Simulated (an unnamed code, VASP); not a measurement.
# Cross-check of ZnGa2Te4 (I-4) between VASP and the unnamed code, part 2 of 2

Aim: how closely do two programs agree when they are given the same cell, functional and k mesh? The two relaxations start from unlike cells of this crystal (the structure described is the unnamed code's start), so only their ends are compared.

VASP 6.6.1 and the unnamed code.

So far: Set-up; the unnamed code: relaxation of cell and atoms, LDA; VASP: relaxation of cell and atoms, LDA.

## 3. VASP: relaxation of cell and atoms, LDA (continued)

Level of this step: LDA; plane waves and PAW (Zn, Ga_d, Te) (VASP).

Numbers of over 12 decimals in the logs are rounded to 6 here.

From OUTCAR (step 3):

```text
ion  position               nearest neighbor table
   1  0.000  0.000  0.000-   5 2.61   7 2.61   4 2.61   6 2.61
   2  0.500  0.500  0.000-   7 2.61   5 2.61   6 2.61   4 2.61
   3  0.250  0.750  0.500-   4 2.62   6 2.62   7 2.62   5 2.62
   4  0.407  0.906  0.043-   2 2.61   1 2.61   3 2.62
   5  0.094  0.136  0.500-   2 2.61   1 2.61   3 2.62
   6  0.636  0.593  0.500-   2 2.61   1 2.61   3 2.62
   7  0.864  0.364  0.957-   2 2.61   1 2.61   3 2.62

  LATTYP: Found a body centered tetragonal cell.
 ALAT       =     5.8661210598
 C/A-ratio  =     1.9882187906

 Subroutine GETGRP returns: Found  4 space group operations
 (whereof  4 operations were pure point group operations)

The static configuration has the point symmetry S_4 .

 Found     36 irreducible k-points:

   k-points           NKPTS =     36   k-points in BZ     NKDIM =     36   number of bands    NBANDS=     38

   dimension x,y,z NGX =    54 NGY =   54 NGZ =   54
   dimension x,y,z NGXF=   108 NGYF=  108 NGZF=  108

   ENCUT  =  500.0 eV  36.75 Ry    6.06 a.u.  13.05 13.05 13.05*2*pi/ulx,y,z

   NELECT =      62.0000    total number of electrons

 k-points in reciprocal lattice and weights: Automatic mesh
   0.00000000  0.00000000  0.00000000       0.005
   0.16666667  0.00000000  0.00000000       0.037
   0.33333333 -0.00000000  0.00000000       0.037
   0.50000000  0.00000000  0.00000000       0.019
   0.16666667  0.16666667  0.00000000       0.037
   0.33333333  0.16666667  0.00000000       0.037
  -0.33333333 -0.16666667  0.50000000       0.037
   0.50000000  0.16666667  0.00000000       0.037
   0.50000000 -0.16666667 -0.33333333       0.037
[...]
-0.33333333 -0.33333333  0.33333333       0.009
   0.50000000  0.50000000  0.50000000       0.005

 average (electrostatic) potential at core
       1 -35.9326       2 -67.0696       3 -67.0862       4 -90.3959       5 -90.3959
       6 -90.3959       7 -90.3959

 E-fermi :   4.9409

 k-point     1 :       0.0000    0.0000    0.0000
  band No.  band energies     occupation
    ...
     27       2.1542      2.00000
     28       2.1542      2.00000
     29       4.3640      2.00000
     30       4.5220      2.00000
     31       4.5220      2.00000
     32       5.6237      0.00000
     33       5.8161      0.00000
     34       6.3959      0.00000
     35       8.2074      0.00000
     36       8.2074      0.00000
    ...

 k-point     2 :       0.1667    0.0000    0.0000
  band No.  band energies     occupation
    ...
     27       2.1184      2.00000
     28       2.2806      2.00000
     29       3.4686      2.00000
     30       4.1758      2.00000
     31       4.3235      2.00000
     32       6.1525      0.00000
     33       6.3876      0.00000
     34       6.8018      0.00000
     35       7.5589      0.00000
     36       7.9872      0.00000
    ...

 k-point     3 :       0.3333   -0.0000    0.0000
  band No.  band energies     occupation
    ...
     27       2.1461      2.00000
     28       2.5408      2.00000
     29       2.8714      2.00000
     30       3.4506      2.00000
     31       4.0289      2.00000
     32       6.4474      0.00000
     33       6.8709      0.00000
     34       7.4519      0.00000
     35       7.7010      0.00000
     36       7.9903      0.00000
    ...

  Total       -0.0123535     -0.0123535      0.0144328      0.0000000      0.0000000     -0.0000000
  in kB       -0.0986269     -0.0986269      0.1152272      0.0000004      0.0000000     -0.0000000
  external PRESSURE =      -0.0273422 kB  Pullay stress =       0.0000000 kB

  energy-cutoff  :      500.00
  volume of cell :      200.68
      direct lattice vectors                 reciprocal lattice vectors
    -2.932879854  2.932879871  5.832548894     0.000000000  0.170480901  0.085725814
     2.932879854 -2.932879871  5.832548894     0.170480901 -0.000000000  0.085725814
     2.932879871  2.932879854 -5.832548894     0.170480901  0.170480900  0.000000000

 POSITION                                       TOTAL-FORCE (eV/Angst)
 -----------------------------------------------------------------------------------
      2.93288      2.93288     -5.83255         0.000000      0.000000     -0.000000
      2.93288      2.93288      0.00000        -0.000000      0.000000     -0.000000
      2.93288     -0.00000      2.91627         0.000000      0.000000     -0.000000
      1.59034     -1.34019      7.40964         0.000752     -0.000247     -0.003471
      1.59269      1.34254     -1.57709        -0.000247     -0.000752      0.003471
      1.34019      1.59034      4.25546         0.000247      0.000752      0.003471
      1.34254      4.27307      1.57709        -0.000752      0.000247     -0.003471
 -----------------------------------------------------------------------------------
    total drift:                                0.000001      0.000001      0.000001

  FREE ENERGIE OF THE ION-ELECTRON SYSTEM (eV)
  ---------------------------------------------------
  free  energy   TOTEN  =       -26.5263746640 eV

  energy  without entropy=      -26.5263746640  energy(sigma->0) =      -26.52637466

 reached required accuracy - stopping structural energy minimisation

 total charge
# of ion       s       p       d       tot
------------------------------------------
    1        0.580   0.470   9.756  10.807
    2        0.905   0.753   9.989  11.647
    3        0.905   0.742   9.988  11.635
    4        1.383   2.020   0.035   3.438
    5        1.383   2.020   0.035   3.438
    6        1.383   2.020   0.035   3.438
    7        1.383   2.020   0.035   3.438
--------------------------------------------------
tot          7.923  10.045  29.871  47.839

[... 3 further parts left out ...]
```

The run keeps the 4 symmetry operations of its start, so it cannot find a distortion of lower symmetry.

## 4. Side by side

Known differences besides the potentials themselves: the data sets hold 102 valence electrons in the unnamed code (on its default PAW (the set named soft_2) files) and 62 in VASP; the cutoff is 420 eV in the unnamed code and 500 eV in VASP; VASP's log shows a relativistic correction to its local exchange, the unnamed code's none; the unnamed code adds a Pulay correction to the stress that steers its cell, VASP none. Total energies have different zeros and are not compared.

Compared:

| quantity | unnamed code | VASP | difference |
| --- | --- | --- | --- |
| volume (Å³) | 200.13 | 200.68 | -0.28 % |
| edge a after relaxation, in the typed setting (Å) | 7.154 | 7.157 | -0.04 % |

## 5. Summary of results

```json
{
 "difference in volume (relaxation of cell and atoms, LDA)": "-0.28 %"
}
```

What this shows: The difference in volume is -0.28 % (relaxation of cell and atoms, LDA), within the 1.2 % picked in this series as the mark of a large difference, as far as the stopping tolerances let one tell. The data sets hold unlike numbers of valence electrons (102 in the unnamed code and 62 in VASP), so part of the differences may come from the potentials. How closely two codes agree says nothing of how well the functional describes the real material.

Measured cost of the runs behind these results (cell relaxation, LDA, ZnGa2Te4, 7 atoms, k-mesh 6×6×6), on shared hosts:

| program | cutoff | hardware | wall time |
| --- | --- | --- | --- |
| VASP | 500 eV | 2 MPI ranks of Intel Xeon Platinum 8375C at 2.90GHz (Ice Lake) | not given |
| unnamed code | 420 eV | 1 thread of Intel Xeon 6975P-C (Granite Rapids) | 2.1 min |

[Lines on the potential files, build, host, timing and source positions are cut from VASP's logs without a mark.]

[Logs are printed without paths, hosts, clocks, repeated set-up lines and the standing remarks that a program may print on its own settings, such as how far it seeks lower states.]

[Hosts, paths, dates, database ids (printed as entryN), source tags and the programs' standing remarks are cut or masked in the printed files.]

[VASP runs that did not converge can be left out without a line of their own.]
